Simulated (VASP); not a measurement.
Wanted: the native input for a VASP 6.6.1 run.

* Task: single point
* Functional: PBE
* Potentials or basis: VASP PAW PBE potentials, release 64 (Zr_sv, Ir)
* Cutoff: 520 eV
* k mesh: 2 × 2 × 2
* Occupations: fermi-dirac, width 0.1 eV
* Spin: no spin polarisation
* Dipole correction: no
* Further INCAR settings: LREAL = Auto; ALGO = Fast; EDIFF = 1e-06; NBANDS = 91

The structure of Zr7Ir8 (a cell with a defect) lies in POSCAR:

```
Zr7Ir8
1.0
    6.6917140000      0.0000000000      0.0000000000
    0.0000000000      6.6917140000      0.0000000000
    0.0000000000      0.0000000000      6.6917140000
Zr Ir
7 8
Direct
    0.2495906131      0.2510008647      0.2504787264
    0.2496158682      0.2497768135      0.7504349409
    0.2496025682      0.7493328316      0.7505521007
    0.7495569894      0.2488680777      0.2505722749
    0.7497035886      0.2465472971      0.7505525490
    0.2497535011      0.7537680182      0.2504573567
    0.7495800030      0.7436969064      0.7503590261
   -0.0111328727     -0.0067223435     -0.0315077721
    0.0105684433      0.0123425777      0.4889913107
    0.0344905655      0.5063627943      0.0091991379
   -0.0139429151      0.4817244132      0.5092946291
    0.4887102168      0.0122309471      0.0118625811
    0.5102912348     -0.0065950218      0.5328817101
    0.5132817990      0.4814690227     -0.0082074637
    0.4643831162      0.5062913627      0.4917442676
```

The input as run:

INCAR

```
PREC = Accurate ; ENCUT = 520
EDIFF = 1E-6 ; ISMEAR = -1
SIGMA = 0.1 ; LREAL = Auto
LASPH = True ; NELM = 100
ALGO = Fast ; ISIF = 2
LWAVE = False ; LCHARG = False
GGA = PE ; NBANDS = 91
```

KPOINTS

```
regular mesh
0
Gamma
  2 2 2
```

Potentials or basis: VASP PAW PBE potentials, release 64 (Zr_sv, Ir).

The run is started by

```console
$ cat potpaw_PBE.64/Zr_sv/POTCAR potpaw_PBE.64/Ir/POTCAR > POTCAR
$ mpirun -np 1 vasp_std > vasp.out
```

Results of the run:

```
Pressure               : -7.8 GPa
Largest force          : 0.012 eV/Å
Band gap on the k mesh : none (metal or under the smearing width)
```

Caveat: the k mesh is coarse (spacing up to 0.47 Å⁻¹), so the values aren't converged.

It took 8.9 min on 1 thread of Intel(R) Xeon(R) 6975P-C (Granite Rapids), with other jobs on the host, peak memory 0.45 GiB.
